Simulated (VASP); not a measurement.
# CaZn3 (Pm-3m) in VASP: a series of runs, part 2 of 2

VASP 6.6.1. Earlier steps stand in the parts before.

### 4 Single point, r2SCAN

This run uses another cell than the first one, of 20.91 Å³/atom.

The input, POSCAR:

```
CaZn3
1.0
    4.3730303557      0.0000000000      0.0000000000
    0.0000000000      4.3730303557      0.0000000000
    0.0000000000      0.0000000000      4.3730303557
Ca Zn
1 3
Direct
    0.0000000000      0.0000000000      0.0000000000
    0.5000000000      0.5000000000      0.0000000000
    0.5000000000      0.0000000000      0.5000000000
    0.0000000000      0.5000000000      0.5000000000
```

The input, INCAR.step1:

```
SYSTEM = CaZn3
PREC = Accurate ; ENCUT = 520
ISMEAR = 0 ; SIGMA = 0.15
LREAL = .FALSE. ; LASPH = .TRUE.
NELM = 60 ; NBANDS = 31
GGA = PE ; ALGO = Normal
EDIFF = 1E-4 ; LWAVE = .TRUE.
LCHARG = .FALSE.
```

The input, INCAR.step2:

```
SYSTEM = CaZn3
PREC = Accurate ; ENCUT = 520
EDIFF = 1E-6 ; ISMEAR = 0
SIGMA = 0.15 ; LREAL = .FALSE.
LASPH = .TRUE. ; NELM = 60
ALGO = Normal ; ISIF = 2
LWAVE = .FALSE. ; LCHARG = .FALSE.
METAGGA = R2SCAN ; LMIXTAU = .TRUE.
NBANDS = 31 ; ISTART = 1
```

The input, KPOINTS:

```
regular mesh
0
G
  5 5 5
  0 0 0
```

Potentials or basis: VASP PAW PBE potentials, release 64 (Ca_sv, Zn).

Run with:

```console
$ cat potpaw_PBE.64/Ca_sv/POTCAR potpaw_PBE.64/Zn/POTCAR > POTCAR
$ cp INCAR.step1 INCAR
$ mpirun -np 1 vasp_std > vasp.out
$ cp INCAR.step2 INCAR
$ mpirun -np 1 vasp_std > vasp.out
```

OUTCAR:

```text
SYSTEM = CaZn3
   PREC = Accurate
   ENCUT = 520
   EDIFF = 1E-6
   ISMEAR = 0
   LREAL = .FALSE.
   LASPH = .TRUE.
   NELM = 60
   ISIF = 2
   METAGGA = R2SCAN
   ISTART = 1

 ion  position               nearest neighbor table
   1  0.000  0.000  0.000-   2 3.09   3 3.09   4 3.09   3 3.09   4 3.09   2 3.09   4 3.09   4 3.09
                             2 3.09   3 3.09   3 3.09   2 3.09
   2  0.500  0.500  0.000-   1 3.09   1 3.09   1 3.09   1 3.09
   3  0.500  0.000  0.500-   1 3.09   1 3.09   1 3.09   1 3.09
   4  0.000  0.500  0.500-   1 3.09   1 3.09   1 3.09   1 3.09

  LATTYP: Found a simple cubic cell.
 ALAT       =     4.3730303557

  Lattice vectors:

 A1 = (   4.3730303557,   0.0000000000,   0.0000000000)
 A2 = (   0.0000000000,   4.3730303557,   0.0000000000)
 A3 = (   0.0000000000,   0.0000000000,   4.3730303557)

Analysis of symmetry for initial positions (statically):
=====================================================================
 Subroutine PRICEL returns:
 Original cell was already a primitive cell.

 Routine SETGRP: Setting up the symmetry group for a
 simple cubic supercell.

 Subroutine GETGRP returns: Found 48 space group operations
 (whereof 48 operations were pure point group operations)
 out of a pool of 48 trial point group operations.

The static configuration has the point symmetry O_h .

Analysis of symmetry for dynamics (positions and initial velocities):
=====================================================================
 Subroutine PRICEL returns:
 Original cell was already a primitive cell.

 Routine SETGRP: Setting up the symmetry group for a
 simple cubic supercell.

 Subroutine GETGRP returns: Found 48 space group operations
 (whereof 48 operations were pure point group operations)
 out of a pool of 48 trial point group operations.

The dynamic configuration has the point symmetry O_h .

 Subroutine INISYM returns: Found 48 space group operations
 (whereof 48 operations are pure point group operations),
 and found     1 'primitive' translations

----------------------------------------------------------------------------------------

                                     Primitive cell

  volume of cell :      83.6272

  direct lattice vectors                    reciprocal lattice vectors
     4.373030356  0.000000000  0.000000000     0.228674379  0.000000000  0.000000000
     0.000000000  4.373030356  0.000000000     0.000000000  0.228674379  0.000000000
     0.000000000  0.000000000  4.373030356     0.000000000  0.000000000  0.228674379

  length of vectors
     4.373030356  4.373030356  4.373030356     0.228674379  0.228674379  0.228674379

  position of ions in fractional coordinates (direct lattice)
     0.000000000  0.000000000  0.000000000
     0.500000000  0.500000000  0.000000000
     0.500000000  0.000000000  0.500000000
     0.000000000  0.500000000  0.500000000

  ion indices of the primitive-cell ions
   primitive index   ion index
                 1           1
[... 20 lines left out ...]
     0.045734876  0.045734876  0.045734876

  Shift w.r.t. Gamma in fractional coordinates (k-lattice)
     0.000000000  0.000000000  0.000000000

 Subroutine IBZKPT returns following result:
 ===========================================

 Found     10 irreducible k-points:

 Following reciprocal coordinates:
            Coordinates               Weight
  0.000000  0.000000  0.000000      1.000000
  0.200000  0.000000  0.000000      6.000000
  0.400000  0.000000  0.000000      6.000000
  0.200000  0.200000  0.000000     12.000000
  0.400000  0.200000  0.000000     24.000000
  0.400000  0.400000  0.000000     12.000000
  0.200000  0.200000  0.200000      8.000000
  0.400000  0.200000  0.200000     24.000000
  0.400000  0.400000  0.200000     24.000000
  0.400000  0.400000  0.400000      8.000000
   k-points           NKPTS =     10   k-points in BZ     NKDIM =     10   number of bands    NBANDS=     31
   number of dos      NEDOS =    301   number of ions     NIONS =      4
   total plane-waves  NPLWV =  46656
   dimension x,y,z NGX =    36 NGY =   36 NGZ =   36
   dimension x,y,z NGXF=    72 NGYF=   72 NGZF=   72
   ions per type =               1   3
   NGX,Y,Z   is equivalent  to a cutoff of  13.69, 13.69, 13.69 a.u.
   NGXF,Y,Z  is equivalent  to a cutoff of  27.37, 27.37, 27.37 a.u.
 SYSTEM =  CaZn3
   PREC   = accura    normal or accurate (medium, high low for compatibility)
   ISTART =      1    job   : 0-new  1-cont  2-samecut
   ICHARG =      0    charge: 1-file 2-atom 10-const
   ISPIN  =      1    spin polarized calculation?
   LNONCOLLINEAR =      F non collinear calculations
   LSORBIT =      F    spin-orbit coupling
   LASPH  =      T    aspherical Exc in radial PAW
   ENCUT  =  520.0 eV  38.22 Ry    6.18 a.u.   8.13  8.13  8.13*2*pi/ulx,y,z
   NELM   =     60;   NELMIN=  2; NELMDL=  0     # of ELM steps
   EDIFF  = 0.1E-05   stopping-criterion for ELM
   LREAL  =      F    real-space projection
   EDIFFG = 0.1E-04   stopping-criterion for IOM
   NSW    =      0    number of steps for IOM
   IBRION =     -1    ionic relax: 0-MD 1-quasi-New 2-CG
   NFREE  =      0    steps in history (QN), initial steepest desc. (CG)
   ISIF   =      2    stress and relaxation
   ISYM   =      2    0-nonsym 1-usesym 2-fastsym
   POTIM  = 0.5000    time-step for ionic-motion
   TEBEG  =    0.0;   TEEND  =   0.0 temperature during run
   PSTRESS=    0.0 pullay stress
   NELECT =      46.0000    total number of electrons
   NUPDOWN=      -1.0000    fix difference up-down
   EMIN   =  10.00;   EMAX   =-10.00  energy-range for DOS
   EFERMI =   0.00;   METHOD = LEGACY
   ISMEAR =     0;   SIGMA  =   0.15  broadening in eV -4-tet -1-fermi 0-gaus
   EFERMI_NEDOS =   21; number of points for ismear=-14 and -15
   IALGO  =     38    algorithm
   IMIX   =      4    mixing-type and parameters
     AMIX     =   0.40;   BMIX     =  1.00
     AMIX_MAG =   1.60;   BMIX_MAG =  1.00
  volume/ion in A,a.u.               =      20.91       141.09
  Fermi-wavevector in a.u.,A,eV,Ry     =   1.341359  2.534801 24.480192  1.799243
  Thomas-Fermi vector in A             =   2.469599
   LORBIT       =      0    0 simple, 1 ext, 2 COOP (PROOUT), +10 PAW based schemes
   METAGGA = R2SCAN    functional components
   LHFCALC =     F    Hartree Fock is set to
   AEXX    =    0.0000 exact exchange contribution
   IVDW    =     0    specifies the selected vdW correction
   LEPSILON=     F    determine dielectric tensor
   LRPA    =     F    only Hartree local field effects (RPA)
 non-spin polarized calculation
 Gauss-broadening in eV      SIGMA  =   0.15
  energy-cutoff  :      520.00
  volume of cell :       83.63
 maximum number of plane-waves:      2301
 NGX is ok and might be reduce to    36
   NGX = 17   NGY = 17   NGZ = 17

 number of electron      45.9999976 magnetization

 Free energy of the ion-electron system (eV)
  ---------------------------------------------------
  ext. energy  EPLUGINS =         0.00000000
  ---------------------------------------------------
  free energy    TOTEN  =       -33.89905656 eV

  energy without entropy =      -33.87237036  energy(sigma->0) =      -33.88571346

 E-fermi :   2.3347     XC(G=0): -10.8689

 val. band max:        2.2481759626   @ k =   0.4000   0.4000   0.4000
 cond. band min:       2.4021028686   @ k =   0.4000   0.2000   0.2000
 fundamental gap:      0.1539269060
 Fermi energy:         2.3347106874

 k-point     1 :       0.0000    0.0000    0.0000
  band No.  band energies     occupation
      1     -40.3546      2.00000
      2     -20.5235      2.00000
      3     -20.5235      2.00000
      4     -20.5235      2.00000
      5      -5.8686      2.00000
      6      -5.3894      2.00000
[... 329 lines left out ...]
     30       8.2521      0.00000
     31       8.2521      0.00000

------------------------ aborting loop because EDIFF is reached ----------------------------------------

  FORCE on cell =-STRESS in cart. coord.  units (eV):
  Direction    XX          YY          ZZ          XY          YZ          ZX
  --------------------------------------------------------------------------------------
  -------------------------------------------------------------------------------------
  Total       -1.4233219     -1.4233219     -1.4233219     -0.0000000      0.0000000      0.0000000
  in kB      -27.2688127    -27.2688127    -27.2688127     -0.0000000      0.0000000      0.0000000
  external PRESSURE =     -27.2688127 kB  Pullay stress =       0.0000000 kB

 VOLUME and BASIS-vectors are now :
 -----------------------------------------------------------------------------
  energy-cutoff  :      520.00
  volume of cell :       83.63
      direct lattice vectors                 reciprocal lattice vectors
     4.373030356  0.000000000  0.000000000     0.228674379  0.000000000  0.000000000
     0.000000000  4.373030356  0.000000000     0.000000000  0.228674379  0.000000000
     0.000000000  0.000000000  4.373030356     0.000000000  0.000000000  0.228674379

 POSITION                                       TOTAL-FORCE (eV/Angst)
 -----------------------------------------------------------------------------------
      0.00000      0.00000      0.00000         0.000000      0.000000      0.000000
      2.18652      2.18652      0.00000         0.000000      0.000000      0.000000
      2.18652      0.00000      2.18652         0.000000      0.000000      0.000000
      0.00000      2.18652      2.18652         0.000000      0.000000      0.000000
 -----------------------------------------------------------------------------------
    total drift:                                0.000000      0.000000      0.000000

  FREE ENERGIE OF THE ION-ELECTRON SYSTEM (eV)
  ---------------------------------------------------
  free  energy   TOTEN  =       -33.8990565552 eV

  energy  without entropy=      -33.8723703574  energy(sigma->0) =      -33.88571346
```

It took 3.1 min on 1 thread of Intel Xeon 8259CL, shared host; peak memory 0.22 GiB.

Results:

* Free energy: -33.8991 eV
* Pressure: -2.7 GPa
* Band gap on the k mesh: zero (bands 23 and 24 overlap by 1.24 eV)

Caveat: the PAW data sets were made with another functional, which shifts forces and pressure a little.

### 5 The runs side by side

```csv
cell,gap on the mesh (eV),pressure (GPa)
"a = 4.296 Å, 4 atoms",none,-0.4
"a = 4.335 Å, 4 atoms",none,-1.6
"a = 4.373 Å, 4 atoms",none,-2.7
```

Alike in all rows: task single point; level r2SCAN; potentials or basis VASP PAW PBE potentials, release 64 (Ca_sv, Zn); no spin polarisation; k mesh 5 × 5 × 5; cutoff (eV) 520; smearing gaussian 0.15 eV.

Caveats: the PAW data sets were made with another functional, which shifts forces and pressure a little.

Total energies depend on the potentials used, so only differences within one code and one set of settings carry meaning.
